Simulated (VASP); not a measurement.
# HgPt (P4/mmm) in VASP: a series of runs, part 2 of 2

VASP 6.6.1. The steps go on from the part before.

**5. Relaxation of cell and atoms, PBEsol, target pressure 30 GPa, at which the enthalpy is minimised**

This run uses another cell than the first one, of 15.14 Å³/atom.

INCAR

```
ALGO = Fast
EDIFF = 1E-6
EDIFFG = -0.008
ENCUT = 600
GGA = PS
IBRION = 2
ISIF = 3
ISMEAR = 0
LASPH = True
LCHARG = False
LREAL = False
LWAVE = False
NELM = 100
NSW = 70
PREC = Accurate
PSTRESS = 300.0
SIGMA = 0.1
```

KPOINTS

```
k-points
0
Gamma
  14 14 12
```

POSCAR

```
HgPt
1.0
    2.8533233634      0.0000000000      0.0000000000
    0.0000000000      2.8533233634      0.0000000000
    0.0000000000      0.0000000000      3.7192774380
Hg Pt
1 1
Direct
    0.0000000000      0.0000000000      0.0000000000
    0.5000000000      0.5000000000      0.5000000000
```

Launch:

```bash
$ cat potpaw_PBE.64/Hg/POTCAR potpaw_PBE.64/Pt/POTCAR > POTCAR
$ mpirun -np 1 vasp_std > vasp.out
```

It took 5 min on 1 thread of Oxide Virtual Turin-like, shared host; peak memory 0.25 GiB.

It converged, with:

| Item | Value |
| --- | --- |
| Free energy | -7.2146 eV |
| Relaxed volume | 15.32 Å³/atom |
| Relaxed cell | a = 2.854 Å, b = 2.854 Å, c = 3.760 Å, α = 90.00°, β = 90.00°, γ = 90.00° |
| Space group after relaxing (to 0.1 Å) | P4/mmm (No. 123) |
| Energy change on relaxing (the run minimises the enthalpy) | -35.4 meV/atom |
| Ionic steps | 6 |
| Pressure after relaxing | 30.1 GPa |
| Band gap on the k mesh | zero (bands 11 and 12 overlap by 4.24 eV) |

Stress tensor (GPa, compression positive):
```
30.08  0.00  0.00
 0.00 30.08  0.00
 0.00  0.00 30.00
```

Step by step:
```csv
step,energy change (eV),largest force (eV/Å),pressure (GPa),volume (Å³)
1,0.0000,0.0000,34.01,30.28
2,-0.2657,0.0000,17.21,31.97
3,-0.0732,0.0000,29.91,30.65
4,-0.0718,0.0000,30.01,30.64
5,-0.0717,0.0000,30.02,30.64
6,-0.0709,0.0000,30.05,30.63
```

Final structure:
```cif
data_structure
_symmetry_space_group_name_H-M 'P 1'
_symmetry_Int_Tables_number 1
_cell_length_a 2.8544
_cell_length_b 2.8544
_cell_length_c 3.7597
_cell_angle_alpha 90.000
_cell_angle_beta 90.000
_cell_angle_gamma 90.000
_cell_volume 30.63
loop_
_atom_site_label
_atom_site_type_symbol
_atom_site_fract_x
_atom_site_fract_y
_atom_site_fract_z
_atom_site_occupancy
Hg1 Hg 0.00000 0.00000 0.00000 1
Pt1 Pt 0.50000 0.50000 0.50000 1
```

Levels at points of the mesh, in eV from the Fermi level:
```csv
k point,band 7,band 8,band 9,band 10,band 11,band 12,band 13,band 14,band 15
"(0.00, 0.00, 0.00)",-4.61,-3.42,-1.24,-1.24,-0.93,1.01,7.36,8.90,8.90
"(0.50, 0.00, 0.00)",-4.81,-4.59,-3.49,-2.77,-1.97,1.08,9.03,10.30,10.76
"(0.50, 0.50, 0.00)",-1.62,-1.62,-1.51,-0.45,-0.45,0.13,4.92,6.26,9.51
"(0.00, 0.00, 0.50)",-6.58,-5.24,-2.92,-2.55,-2.55,-1.13,14.64,14.64,14.82
"(0.50, 0.00, 0.50)",-4.15,-2.52,-1.73,-1.72,-1.25,-1.13,3.15,3.75,13.47
"(0.50, 0.50, 0.50)",-5.21,-5.21,-2.02,0.14,2.20,5.92,6.31,6.31,6.35
```

Caveat: the cell is relaxed towards a set pressure, so the run minimises the enthalpy, not the energy; the PAW data sets were made with another functional, which shifts forces and pressure a little; spin-orbit coupling is left out, which moves the levels of the heavy elements. Zero-point motion and thermal expansion aren't in these numbers.

**6. Relaxation of cell and atoms, PBEsol, target pressure 15 GPa, at which the enthalpy is minimised**

This run uses another cell than the first one, of 15.97 Å³/atom.

INCAR

```
SYSTEM = HgPt
PREC = Accurate
ENCUT = 600
EDIFF = 1E-7
ISMEAR = 0
SIGMA = 0.1
LREAL = .False.
LASPH = .True.
NELM = 60
ALGO = Fast
ISIF = 3
LWAVE = .False.
LCHARG = .False.
GGA = PS
IBRION = 2
NSW = 70
EDIFFG = -0.008
PSTRESS = 150.0
```

KPOINTS

```
Automatic mesh
0
Gamma
  14 14 12
  0 0 0
```

POSCAR

```
HgPt
1.0
    2.9055893685      0.0000000000      0.0000000000
    0.0000000000      2.9055893685      0.0000000000
    0.0000000000      0.0000000000      3.7832219310
Hg Pt
1 1
Direct
    0.0000000000      0.0000000000      0.0000000000
    0.5000000000      0.5000000000      0.5000000000
```

Potentials or basis: VASP PAW PBE potentials, release 64 (Hg, Pt).

Launch:

```bash
$ cat potpaw_PBE.64/Hg/POTCAR potpaw_PBE.64/Pt/POTCAR > POTCAR
$ mpirun -np 1 vasp_std > vasp.out
```

OUTCAR:

```text
SYSTEM = HgPt
   PREC = Accurate
   ENCUT = 600
   EDIFF = 1E-7
   ISMEAR = 0
   LREAL = .False.
   LASPH = .True.
   NELM = 60
   ISIF = 3
   GGA = PS
   IBRION = 2
   NSW = 70
   EDIFFG = -0.008
   PSTRESS = 150.0

 ion  position               nearest neighbor table
   1  0.000  0.000  0.000-   2 2.79   2 2.79   2 2.79   2 2.79   2 2.79   2 2.79   2 2.79   2 2.79

   2  0.500  0.500  0.500-   1 2.79   1 2.79   1 2.79   1 2.79   1 2.79   1 2.79   1 2.79   1 2.79

  LATTYP: Found a simple tetragonal cell.
 ALAT       =     2.9055893685
 C/A-ratio  =     1.3020497569

  Lattice vectors:

 A1 = (   2.9055893685,   0.0000000000,   0.0000000000)
 A2 = (   0.0000000000,   2.9055893685,   0.0000000000)
 A3 = (   0.0000000000,   0.0000000000,   3.7832219310)

Analysis of symmetry for initial positions (statically):
=====================================================================
 Subroutine PRICEL returns:
 Original cell was already a primitive cell.

[... 454 lines left out ...]

 k-point     1 :       0.0000    0.0000    0.0000
  band No.  band energies     occupation
      1      -3.2308      2.00000
      2      -1.2092      2.00000
      3      -1.0227      2.00000
      4       0.7232      2.00000
      5       0.7232      2.00000
      6       1.4825      2.00000
      7       3.7313      2.00000
      8       4.7740      2.00000
      9       6.8048      2.00000
     10       6.8048      2.00000
     11       7.1088      2.00000
     12       9.1898      0.00000
     13      14.9244      0.00000
     14      16.7150      0.00000
[... 401 lines left out ...]
      2      -0.2357      2.00000
      3      -0.1113      2.00000
      4       0.2562      2.00000
      5       0.2807      2.00000
      6       1.7623      2.00000
      7       4.7240      2.00000
      8       4.8219      2.00000
      9       5.0955      2.00000
     10       6.0658      2.00000
     11       6.4082      2.00000
     12      10.2777      0.00000
     13      14.6691      0.00000
     14      15.9445      0.00000
     15      18.2629      0.00000

 [... further k-points ...]
[... 5 lines left out ...]
  --------------------------------------------------------------------------------------
  -------------------------------------------------------------------------------------
  Total        3.0199727      3.0199727      3.0174579      0.0000000      0.0000000      0.0000000
  in kB      150.0992464    150.0992464    149.9742558      0.0000000      0.0000000      0.0000000
  external PRESSURE =       0.0575829 kB  Pullay stress =     150.0000000 kB
[... 21 lines left out ...]
  energy  without entropy=       -7.4340960508  energy(sigma->0) =       -7.43531988

  enthalpy is  TOTEN    =        -4.4185678049 eV   P V=        3.0179758967

 reached required accuracy - stopping structural energy minimisation
```

OSZICAR:

```text
N       E                     dE             d eps       ncg     rms          rms(c)
DAV:   1     0.162132538567E+03    0.16213E+03   -0.13281E+04  7696   0.165E+03
[... 70 lines left out ...]
DAV:   1    -0.743696518432E+01   -0.46627E-02   -0.86449E-03  7763   0.116E+00    0.134E-01
RMM:   2    -0.743657715190E+01    0.38803E-03   -0.82459E-04  7560   0.305E-01    0.611E-02
RMM:   3    -0.743654768577E+01    0.29466E-04   -0.89040E-05  7560   0.770E-02    0.452E-02
RMM:   4    -0.743654482452E+01    0.28613E-05   -0.58464E-06  7563   0.209E-02    0.174E-02
RMM:   5    -0.743654384025E+01    0.98426E-06   -0.10892E-06  7419   0.843E-03    0.533E-03
RMM:   6    -0.743654366595E+01    0.17430E-06   -0.20594E-07  4992   0.471E-03    0.141E-03
RMM:   7    -0.743654370162E+01   -0.35672E-07   -0.34719E-08  4130   0.177E-03
   8 F= -.44185678E+01 E0= -.44173440E+01  d E =-.372639E-05
```

Run time: 9.6 min. Hardware: 1 thread of Oxide Virtual Turin-like, shared host; peak memory 0.26 GiB.

Results:

| Item | Value |
| --- | --- |
| Free energy | -7.4365 eV |
| Relaxed volume | 16.12 Å³/atom |
| Relaxed cell | a = 2.908 Å, b = 2.908 Å, c = 3.813 Å, α = 90.00°, β = 90.00°, γ = 90.00° |
| Space group after relaxing (to 0.1 Å) | P4/mmm (No. 123) |
| Energy change on relaxing (the run minimises the enthalpy) | -15.1 meV/atom |
| Ionic steps | 8 |
| Pressure after relaxing | 15.0 GPa |
| Band gap on the k mesh | zero (bands 11 and 12 overlap by 3.99 eV) |

Step by step:
```
step  energy change (eV)  largest force (eV/Å)  pressure (GPa)  volume (Å³)
   1              0.0000                0.0000           17.48        31.94
   2             -0.0933                0.0000            8.62        33.10
   3             -0.0308                0.0000           14.99        32.24
   4             -0.0314                0.0000           14.91        32.25
   5             -0.0314                0.0000           14.91        32.25
   6             -0.0314                0.0000           14.90        32.25
   7             -0.0260                0.0000           15.37        32.19
   8             -0.0302                0.0000           15.01        32.24
```

Final structure:
```
Hg Pt
1.0
     2.90760    0.00000    0.00000
     0.00000    2.90760    0.00000
     0.00000    0.00000    3.81299
Hg Pt
1 1
Direct
  0.00000 0.00000 0.00000
  0.50000 0.50000 0.50000
```

Levels at points of the mesh, in eV from the Fermi level:
| k point | band 7 | band 8 | band 9 | band 10 | band 11 | band 12 | band 13 | band 14 | band 15 |
| --- | --- | --- | --- | --- | --- | --- | --- | --- | --- |
| (0.00, 0.00, 0.00) | -4.27 | -3.22 | -1.19 | -1.19 | -0.89 | 1.19 | 6.93 | 8.72 | 8.72 |
| (0.50, 0.00, 0.00) | -4.41 | -4.21 | -3.47 | -2.55 | -1.82 | 0.97 | 8.81 | 9.99 | 10.41 |
| (0.50, 0.50, 0.00) | -1.58 | -1.58 | -1.47 | -0.29 | -0.29 | 0.08 | 4.49 | 5.80 | 9.40 |
| (0.00, 0.00, 0.50) | -6.43 | -4.81 | -2.65 | -2.36 | -2.36 | -1.07 | 14.15 | 14.15 | 14.57 |
| (0.50, 0.00, 0.50) | -3.84 | -2.22 | -1.63 | -1.48 | -1.20 | -1.09 | 2.88 | 3.44 | 13.50 |
| (0.50, 0.50, 0.50) | -4.81 | -4.81 | -1.84 | 0.09 | 1.97 | 5.56 | 6.13 | 6.13 | 6.18 |

Caveat: the cell is relaxed towards a set pressure, so the run minimises the enthalpy, not the energy; the PAW data sets were made with another functional, which shifts forces and pressure a little; spin-orbit coupling is left out, which moves the levels of the heavy elements. Zero-point motion and thermal expansion aren't in these numbers.

**7. Summary**

```tsv
task	cell	k mesh	cutoff (eV)	gap on the mesh (eV)	pressure (GPa)
single point	a = 2.961, b = 2.961, c = 3.852 Å, 2 atoms	14 × 14 × 12	520	none	4.2
single point	a = 2.995, b = 2.995, c = 3.895 Å, 2 atoms	14 × 14 × 12	520	none	-1.9
single point	a = 2.783, b = 2.783, c = 3.643 Å, 2 atoms	16 × 16 × 12	520	none	63.5
relaxation of cell and atoms	relaxed to 30 GPa from a = 2.853, b = 2.853, c = 3.719 Å, 2 atoms	14 × 14 × 12	600	none	30.1
relaxation of cell and atoms	relaxed to 15 GPa from a = 2.906, b = 2.906, c = 3.783 Å, 2 atoms	14 × 14 × 12	600	none	15.0
```

Alike in all rows: level PBEsol; potentials or basis VASP PAW PBE potentials, release 64 (Hg, Pt); no spin polarisation; smearing gaussian 0.1 eV.

Caveats: the PAW data sets were made with another functional, which shifts forces and pressure a little; spin-orbit coupling is left out, which moves the levels of the heavy elements; the cell stands under pressure (at least some runs); the cell is relaxed towards a set pressure, so the run minimises the enthalpy, not the energy (at least some runs).

Total energies depend on the potentials used, so only differences within one code and one set of settings carry meaning.
